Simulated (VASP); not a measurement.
Write the native input for VASP 6.6.1 that does the following.

* Task: single point
* Functional: PBE
* Potentials or basis: VASP PAW PBE potentials, release 64 (Hg, Ho)
* Cutoff: 520 eV
* k mesh: 7 × 7 × 7
* Occupations: gaussian, width 0.05 eV
* Spin: collinear spin, ferromagnetic start
* Starting moments: [0.0, 4.0] μB
* Further INCAR settings: ALGO = Normal; EDIFF = 1e-07; NBANDS = 28

The structure of HoHg lies in POSCAR:

```
HoHg
3.646
    1.000000000000      0.000000000000      0.000000000000
    0.000000000000      1.000000000000      0.000000000000
    0.000000000000      0.000000000000      1.000000000000
Hg Ho
1 1
Direct
    0.0000000000      0.0000000000      0.0000000000
    0.5000000000      0.5000000000      0.5000000000
```

One way to write it, as run:

INCAR

```
PREC = Accurate ; ENCUT = 520
EDIFF = 1E-7 ; ISMEAR = 0
SIGMA = 0.05 ; LREAL = F
LASPH = T ; NELM = 150
ALGO = Normal ; ISIF = 2
LWAVE = F ; LCHARG = F
ISPIN = 2 ; MAGMOM = 0 4
LORBIT = 11 ; LMAXMIX = 6
GGA = PE ; NBANDS = 28
```

KPOINTS

```
regular mesh
0
Gamma
  7 7 7
```

Potentials or basis: VASP PAW PBE potentials, release 64 (Hg, Ho).

Run with:

```console
$ cat potpaw_PBE.64/Hg/POTCAR potpaw_PBE.64/Ho/POTCAR > POTCAR
$ mpirun -np 1 vasp_std > vasp.out
```

Results of the run:

```json
{
 "Pressure": "6.3 GPa",
 "Band gap on the k mesh": "none (metal or under the smearing width)",
 "Net moment": "3.43 μB per cell",
 "Site moments": "Hg -0.01; Ho +3.39 μB",
 "Valence electrons inside the program's atomic spheres": "Hg 10.62; Ho 18.58"
}
```

Caveat: the magnetic or orbital state may not be the lowest; without U or exact exchange the f levels are misplaced, which can shift volumes.

Wall time 80 s on 1 thread of Intel(R) Xeon(R) Platinum 8488C (Sapphire Rapids), with other jobs on the host, peak memory 0.22 GiB.
